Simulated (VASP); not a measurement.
# KNaCl2 (R-3m) in VASP: further runs

The runs below take KNaCl2 through single point, relaxation of cell and atoms, with PBEsol.

Program: VASP 6.6.1. These are calculated values, not measurements. Logs are shortened: lines on timing, memory, paths and dates and some standing lists are left out, and cuts for length are marked.

### 1 The cell of the first run

Symmetry: R-3m, No. 166, trigonal system. Conventional cell: a = 4.169 Å, b = 4.169 Å, c = 20.715 Å, α = 90.00°, β = 90.00°, γ = 120.00°. Within 4.0 Å of K (site symmetry -3m) lie 6 Cl at 3.07 Å. Na (site symmetry -3m) has 6 Cl at 2.86 Å within 3.8 Å. Cl (site symmetry 3m) has 3 Na at 2.86 Å and 3 K at 3.07 Å and 3 Cl at 3.92 Å within 4.0 Å.

### 2 Single point, PBEsol

File INCAR:

```
SYSTEM = KNaCl2
ALGO = Normal
EDIFF = 1E-6
ENCUT = 500
GGA = PS
GGA_COMPAT = .False.
ISIF = 2
ISMEAR = 0
LASPH = .True.
LCHARG = .True.
LELF = .True.
LREAL = .False.
LVHAR = .True.
LWAVE = .False.
NBANDS = 23
NELM = 120
PREC = Accurate
SIGMA = 0.01
```

File KPOINTS:

```
k-points
0
Gamma
  6 6 6
  0 0 0
```

File POSCAR:

```
KNaCl2
1.0
    2.0847392831      1.2036247863      6.9048722155
   -2.0847392831      1.2036247863      6.9048722155
    0.0000000000     -2.4072495726      6.9048722155
K Na Cl
1 1 2
Direct
    0.5000000000      0.5000000000      0.5000000000
    0.0000000000      0.0000000000      0.0000000000
    0.7412729244      0.7412729244      0.7412729244
    0.2587270756      0.2587270756      0.2587270756
```

Potentials or basis: VASP PAW PBE potentials, release 64 (K_sv, Na_pv, Cl).

Started as:

```sh
> cat potpaw_PBE.64/K_sv/POTCAR potpaw_PBE.64/Na_pv/POTCAR potpaw_PBE.64/Cl/POTCAR > POTCAR
> mpirun -np 1 vasp_std > vasp.out
```

OUTCAR:

```text
SYSTEM = KNaCl2
   EDIFF = 1E-6
   ENCUT = 500
   GGA = PS
   ISIF = 2
   ISMEAR = 0
   LASPH = .True.
   LREAL = .False.
   NELM = 120
   PREC = Accurate

 ion  position               nearest neighbor table
   1  0.500  0.500  0.500-   4 3.07   4 3.07   3 3.07   3 3.07   4 3.07   3 3.07
   2  0.000  0.000  0.000-
   3  0.741  0.741  0.741-   1 3.07   1 3.07   1 3.07
   4  0.259  0.259  0.259-   1 3.07   1 3.07   1 3.07

  LATTYP: Found a trigonal (rhomboedric) cell.
 ALAT       =     7.3124627053
 COS(alpha) =     0.8374428160

  Lattice vectors:

 A1 = (   2.0847392831,   1.2036247863,   6.9048722155)
 A2 = (  -2.0847392831,   1.2036247863,   6.9048722155)
 A3 = (   0.0000000000,  -2.4072495726,   6.9048722155)

Analysis of symmetry for initial positions (statically):
=====================================================================
 Subroutine PRICEL returns:
 Original cell was already a primitive cell.

 Routine SETGRP: Setting up the symmetry group for a
 trigonal (rhombohedral) supercell.

 Subroutine GETGRP returns: Found 12 space group operations
 (whereof 12 operations were pure point group operations)
 out of a pool of 12 trial point group operations.

The static configuration has the point symmetry D_3d.

Analysis of symmetry for dynamics (positions and initial velocities):
=====================================================================
 Subroutine PRICEL returns:
 Original cell was already a primitive cell.

 Routine SETGRP: Setting up the symmetry group for a
 trigonal (rhombohedral) supercell.

 Subroutine GETGRP returns: Found 12 space group operations
 (whereof 12 operations were pure point group operations)
 out of a pool of 12 trial point group operations.

The dynamic configuration has the point symmetry D_3d.

 Subroutine INISYM returns: Found 12 space group operations
 (whereof 12 operations are pure point group operations),
 and found     1 'primitive' translations

----------------------------------------------------------------------------------------

                                     Primitive cell

  volume of cell :     103.9560

[... 87 lines left out ...]
   LNONCOLLINEAR =      F non collinear calculations
   LSORBIT =      F    spin-orbit coupling
   LASPH  =      T    aspherical Exc in radial PAW
   ENCUT  =  500.0 eV  36.75 Ry    6.06 a.u.  13.33 13.33 13.33*2*pi/ulx,y,z
   NELM   =    120;   NELMIN=  2; NELMDL= -5     # of ELM steps
   EDIFF  = 0.1E-05   stopping-criterion for ELM
   LREAL  =      F    real-space projection
   EDIFFG = 0.1E-04   stopping-criterion for IOM
   NSW    =      0    number of steps for IOM
   IBRION =     -1    ionic relax: 0-MD 1-quasi-New 2-CG
   NFREE  =      0    steps in history (QN), initial steepest desc. (CG)
   ISIF   =      2    stress and relaxation
   ISYM   =      2    0-nonsym 1-usesym 2-fastsym
   POTIM  = 0.5000    time-step for ionic-motion
   TEBEG  =    0.0;   TEEND  =   0.0 temperature during run
   PSTRESS=    0.0 pullay stress
   NELECT =      30.0000    total number of electrons
   NUPDOWN=      -1.0000    fix difference up-down
   EMIN   =  10.00;   EMAX   =-10.00  energy-range for DOS
   EFERMI =   0.00;   METHOD = LEGACY
   ISMEAR =     0;   SIGMA  =   0.01  broadening in eV -4-tet -1-fermi 0-gaus
   EFERMI_NEDOS =   21; number of points for ismear=-14 and -15
   IALGO  =     38    algorithm
   IMIX   =      4    mixing-type and parameters
     AMIX     =   0.40;   BMIX     =  1.00
     AMIX_MAG =   1.60;   BMIX_MAG =  1.00
  volume/ion in A,a.u.               =      25.99       175.38
  Fermi-wavevector in a.u.,A,eV,Ry     =   1.081846  2.044392 15.924125  1.170390
  Thomas-Fermi vector in A             =   2.217872
   LORBIT       =      0    0 simple, 1 ext, 2 COOP (PROOUT), +10 PAW based schemes
   GGA     = PS    functional components
   LHFCALC =     F    Hartree Fock is set to
   AEXX    =    0.0000 exact exchange contribution
   IVDW    =     0    specifies the selected vdW correction
   LEPSILON=     F    determine dielectric tensor
   LRPA    =     F    only Hartree local field effects (RPA)
 non-spin polarized calculation
 Gauss-broadening in eV      SIGMA  =   0.01
  energy-cutoff  :      500.00
  volume of cell :      103.96
 maximum number of plane-waves:      2665
 NGX is ok and might be reduce to    54
   NGX = 27   NGY = 27   NGZ = 27

 number of electron      30.0000003 magnetization

 Free energy of the ion-electron system (eV)
  ---------------------------------------------------
  ext. energy  EPLUGINS =         0.00000000
  ---------------------------------------------------
  free energy    TOTEN  =       -13.95665187 eV

  energy without entropy =      -13.95665187  energy(sigma->0) =      -13.95665187

 E-fermi :  -1.1013     XC(G=0):  -8.1256

 val. band max:       -1.2542576147   @ k =   0.0000   0.0000   0.0000
 cond. band min:       3.7255517133   @ k =   0.0000   0.0000   0.0000
 fundamental gap:      4.9798093279
 Fermi energy:        -1.1012788059

 k-point     1 :       0.0000    0.0000    0.0000
  band No.  band energies     occupation
      1     -28.3061      2.00000
      2     -21.9396      2.00000
      3     -21.9133      2.00000
      4     -21.9133      2.00000
      5     -13.6524      2.00000
      6     -13.6332      2.00000
[... 613 lines left out ...]
     22       9.3760      0.00000
     23       9.8210      0.00000

 [... further k-points ...]

------------------------ aborting loop because EDIFF is reached ----------------------------------------

  FORCE on cell =-STRESS in cart. coord.  units (eV):
  Direction    XX          YY          ZZ          XY          YZ          ZX
  --------------------------------------------------------------------------------------
  -------------------------------------------------------------------------------------
  Total        0.0102360      0.0102360     -0.0096362      0.0000000     -0.0000000      0.0000000
  in kB        0.1577582      0.1577582     -0.1485142      0.0000000     -0.0000000      0.0000000
  external PRESSURE =       0.0556674 kB  Pullay stress =       0.0000000 kB

 VOLUME and BASIS-vectors are now :
 -----------------------------------------------------------------------------
  energy-cutoff  :      500.00
  volume of cell :      103.96
      direct lattice vectors                 reciprocal lattice vectors
     2.084739283  1.203624786  6.904872216     0.239838144  0.138470617  0.048275091
    -2.084739283  1.203624786  6.904872216    -0.239838144  0.138470617  0.048275091
     0.000000000 -2.407249573  6.904872216     0.000000000 -0.276941234  0.048275091

 POSITION                                       TOTAL-FORCE (eV/Angst)
 -----------------------------------------------------------------------------------
      0.00000      0.00000     10.35731         0.000000      0.000000      0.000000
      0.00000      0.00000      0.00000         0.000000     -0.000000      0.000000
      0.00000      0.00000     15.35518         0.000000     -0.000000     -0.011750
      0.00000      0.00000      5.35943         0.000000      0.000000      0.011750
 -----------------------------------------------------------------------------------
    total drift:                               -0.000000     -0.000000      0.000000

  FREE ENERGIE OF THE ION-ELECTRON SYSTEM (eV)
  ---------------------------------------------------
  free  energy   TOTEN  =       -13.9566518703 eV

  energy  without entropy=      -13.9566518703  energy(sigma->0) =      -13.95665187
```

stdout:

```text
POSCAR found type information on POSCAR K NaCl
 POSCAR found :  3 types and       4 ions
 scaLAPACK will be used
 -----------------------------------------------------------------------------
|                                                                             |
|                                                                             |
|     You enforced a specific xc type in the INCAR file but a different       |
|     I HOPE YOU KNOW WHAT YOU ARE DOING!                                     |
|                                                                             |
 -----------------------------------------------------------------------------

 LDA part: xc-table for (Slater+PW92), standard interpolation
 POSCAR, INCAR and KPOINTS ok, starting setup
 FFT: planning ... GRIDC
 FFT: planning ... GRID_SOFT
 FFT: planning ... GRID
 WAVECAR not read
 entering main loop
```

Wall time 2.9 min (1 thread of Intel Xeon Platinum 8375C at 2.90GHz (Ice Lake), shared host); peak memory 0.42 GiB.

Results:

```
Free energy            : -13.9567 eV
Pressure               : 0.0 GPa
Largest force          : 0.012 eV/Å
Band gap on the k mesh : 4.98 eV
```

Forces in eV/Å, atoms in the order of the input:
```
K    0.000  0.000  0.000
Na   0.000  0.000  0.000
Cl   0.000  0.000 -0.012
Cl   0.000  0.000  0.012
```

Levels at points of the mesh, in eV from the valence-band top:
```csv
k point,band 12,band 13,band 14,band 15,band 16,band 17,band 18,band 19
"(0.00, 0.00, 0.00)",-0.34,-0.02,-0.02,0.00,4.98,7.24,8.04,8.94
"(0.50, 0.00, 0.00)",-0.72,-0.55,-0.36,-0.22,7.01,7.96,8.33,9.22
"(0.50, 0.50, 0.00)",-0.46,-0.40,-0.36,-0.32,6.67,7.35,7.89,9.67
"(0.50, 0.50, 0.50)",-0.19,-0.19,-0.17,-0.17,6.35,6.36,7.54,9.15
```

Caveat: the PAW data sets were made with another functional, which shifts forces and pressure a little. A k mesh can miss the band edges.

### 3 Relaxation of cell and atoms, PBEsol

This run uses another cell than the first one, of 26.20 Å³/atom.

File INCAR:

```
PREC     = Accurate       # precision mode
ENCUT    = 500            # plane-wave cutoff, eV
EDIFF    = 1E-7           # SCF threshold, eV
ISMEAR   = 0              # smearing method
SIGMA    = 0.01           # smearing width, eV
LREAL    = F              # projectors in reciprocal space
LASPH    = T              # aspherical terms in the spheres
NELM     = 120            # most SCF steps
ALGO     = Normal         # electronic algorithm
ISIF     = 3              # what is computed and relaxed
LWAVE    = F              # write WAVECAR
LCHARG   = F              # write CHGCAR
GGA      = PS             # functional
IBRION   = 2              # ionic algorithm
NSW      = 80             # ionic steps
EDIFFG   = -0.01          # ionic threshold
GGA_COMPAT= F            
NELMIN   = 4
```

File KPOINTS:

```
Automatic mesh
0
Gamma
  6 6 6
```

File POSCAR:

```
KNaCl2
1.0
    2.0863204500      1.2045376734      6.9494889100
   -2.0863204500      1.2045376734      6.9494889100
    0.0000000000     -2.4090753468      6.9494889100
K Na Cl
1 1 2
Direct
    0.5000000000      0.5000000000      0.5000000000
    0.0000000000      0.0000000000      0.0000000000
    0.7404658000      0.7404658000      0.7404658000
    0.2595342000      0.2595342000      0.2595342000
```

Potentials or basis: VASP PAW PBE potentials, release 64 (K_sv, Na_pv, Cl).

Started as:

```sh
> cat potpaw_PBE.64/K_sv/POTCAR potpaw_PBE.64/Na_pv/POTCAR potpaw_PBE.64/Cl/POTCAR > POTCAR
> mpirun -np 1 vasp_std > vasp.out
```

OUTCAR:

```text
PREC = Accurate
   ENCUT = 500
   EDIFF = 1E-7
   ISMEAR = 0
   LREAL = F
   LASPH = T
   NELM = 120
   ISIF = 3
   GGA = PS
   IBRION = 2
   NSW = 80
   EDIFFG = -0.01
   NELMIN = 4

 ion  position               nearest neighbor table
   1  0.500  0.500  0.500-   4 3.09   3 3.09   4 3.09   4 3.09   3 3.09   3 3.09
   2  0.000  0.000  0.000-
   3  0.740  0.740  0.740-   1 3.09   1 3.09   1 3.09
   4  0.260  0.260  0.260-   1 3.09   1 3.09   1 3.09

  LATTYP: Found a trigonal (rhomboedric) cell.
 ALAT       =     7.3552049691
 COS(alpha) =     0.8390828004

  Lattice vectors:

 A1 = (   2.0863204500,   1.2045376734,   6.9494889100)
 A2 = (  -2.0863204500,   1.2045376734,   6.9494889100)
 A3 = (   0.0000000000,  -2.4090753468,   6.9494889100)

Analysis of symmetry for initial positions (statically):
=====================================================================
 Subroutine PRICEL returns:
 Original cell was already a primitive cell.

 Routine SETGRP: Setting up the symmetry group for a
 trigonal (rhombohedral) supercell.

 Subroutine GETGRP returns: Found 12 space group operations
 (whereof 12 operations were pure point group operations)
 out of a pool of 12 trial point group operations.

The static configuration has the point symmetry D_3d.

Analysis of symmetry for dynamics (positions and initial velocities):
=====================================================================
 Subroutine PRICEL returns:
 Original cell was already a primitive cell.

 Routine SETGRP: Setting up the symmetry group for a
 trigonal (rhombohedral) supercell.

 Subroutine GETGRP returns: Found 12 space group operations
 (whereof 12 operations were pure point group operations)
 out of a pool of 12 trial point group operations.

[... 128 lines left out ...]
   LORBIT       =      0    0 simple, 1 ext, 2 COOP (PROOUT), +10 PAW based schemes
   GGA     = PS    functional components
   LHFCALC =     F    Hartree Fock is set to
   AEXX    =    0.0000 exact exchange contribution
   IVDW    =     0    specifies the selected vdW correction
   LEPSILON=     F    determine dielectric tensor
   LRPA    =     F    only Hartree local field effects (RPA)
 conjugate gradient relaxation of ions
 non-spin polarized calculation
 Gauss-broadening in eV      SIGMA  =   0.01
  energy-cutoff  :      500.00
  volume of cell :      104.79
 maximum number of plane-waves:      2695
 NGX is ok and might be reduce to    54
   NGX = 27   NGY = 27   NGZ = 27

--------------------------------------- Ionic step        1  -------------------------------------------

 number of electron      30.0000007 magnetization

 Free energy of the ion-electron system (eV)
  ---------------------------------------------------
  ext. energy  EPLUGINS =         0.00000000
  ---------------------------------------------------
  free energy    TOTEN  =       -13.95563792 eV

  energy without entropy =      -13.95563792  energy(sigma->0) =      -13.95563792

------------------------ aborting loop because EDIFF is reached ----------------------------------------

  FORCE on cell =-STRESS in cart. coord.  units (eV):
  Direction    XX          YY          ZZ          XY          YZ          ZX
  --------------------------------------------------------------------------------------
  -------------------------------------------------------------------------------------
  Total       -0.0885661     -0.0885661     -0.2019354      0.0000000     -0.0000000      0.0000000
  in kB       -1.3541686     -1.3541686     -3.0875757      0.0000000     -0.0000000      0.0000000
  external PRESSURE =      -1.9319710 kB  Pullay stress =       0.0000000 kB
[... 139 lines left out ...]
--------------------------------------- Ionic step        5  -------------------------------------------

 number of electron      30.0000004 magnetization

 Free energy of the ion-electron system (eV)
  ---------------------------------------------------
  ext. energy  EPLUGINS =         0.00000000
  ---------------------------------------------------
  free energy    TOTEN  =       -13.95702160 eV

  energy without entropy =      -13.95702160  energy(sigma->0) =      -13.95702160

 E-fermi :  -1.1663     XC(G=0):  -8.1231

 val. band max:       -1.2519013556   @ k =   0.0000   0.0000   0.0000
 cond. band min:       3.7207838385   @ k =   0.0000   0.0000   0.0000
 fundamental gap:      4.9726851941
 Fermi energy:        -1.1662805893

 k-point     1 :       0.0000    0.0000    0.0000
  band No.  band energies     occupation
      1     -28.3162      2.00000
      2     -21.9369      2.00000
      3     -21.9100      2.00000
      4     -21.9100      2.00000
      5     -13.6538      2.00000
      6     -13.6313      2.00000
[... 505 lines left out ...]
      6     -13.4624      2.00000
[... 11 lines left out ...]
     18       6.9893      0.00000
     19       7.8774      0.00000

 [... further k-points ...]

------------------------ aborting loop because EDIFF is reached ----------------------------------------

  FORCE on cell =-STRESS in cart. coord.  units (eV):
  Direction    XX          YY          ZZ          XY          YZ          ZX
  --------------------------------------------------------------------------------------
  -------------------------------------------------------------------------------------
  Total       -0.0031681     -0.0031681     -0.0076736      0.0000000      0.0000000      0.0000000
  in kB       -0.0488007     -0.0488007     -0.1182003      0.0000000      0.0000000      0.0000000
  external PRESSURE =      -0.0719339 kB  Pullay stress =       0.0000000 kB
[... 19 lines left out ...]
  FREE ENERGIE OF THE ION-ELECTRON SYSTEM (eV)
  ---------------------------------------------------
  free  energy   TOTEN  =       -13.9570215957 eV

  energy  without entropy=      -13.9570215957  energy(sigma->0) =      -13.95702160

 reached required accuracy - stopping structural energy minimisation
```

Run time: 8.6 min. Hardware: 1 thread of Intel Xeon Platinum 8375C at 2.90GHz (Ice Lake), shared host; peak memory 0.45 GiB.

What came out:

```
Free energy                           : -13.9570 eV
Relaxed volume                        : 26.00 Å³/atom
Relaxed cell                          : a = 7.308 Å, b = 7.308 Å, c = 7.308 Å, α = 33.17°, β = 33.17°, γ = 33.17°
Space group after relaxing (to 0.1 Å) : R-3m (No. 166)
Energy gained by relaxing             : 0.3 meV/atom
Ionic steps                           : 5
Pressure after relaxing               : 0.0 GPa
Band gap on the k mesh                : 4.97 eV
```

The path:
```tsv
step	energy change (eV)	largest force (eV/Å)	pressure (GPa)	volume (Å³)
1	0.0000	0.0509	-0.19	104.79
2	-0.0007	0.0403	-0.09	104.31
3	-0.0011	0.0260	0.05	103.68
4	-0.0012	0.0194	0.03	103.77
5	-0.0014	0.0018	-0.01	104.01
```

Final structure:
```
K Na Cl
1.0
     2.08613    1.20443    6.89950
    -2.08613    1.20443    6.89950
     0.00000   -2.40885    6.89950
K Na Cl
1 1 2
Direct
  0.50000 0.50000 0.50000
  0.00000 0.00000 0.00000
  0.74109 0.74109 0.74109
  0.25891 0.25891 0.25891
```

Caveat: the PAW data sets were made with another functional, which shifts forces and pressure a little. A k mesh can miss the band edges.
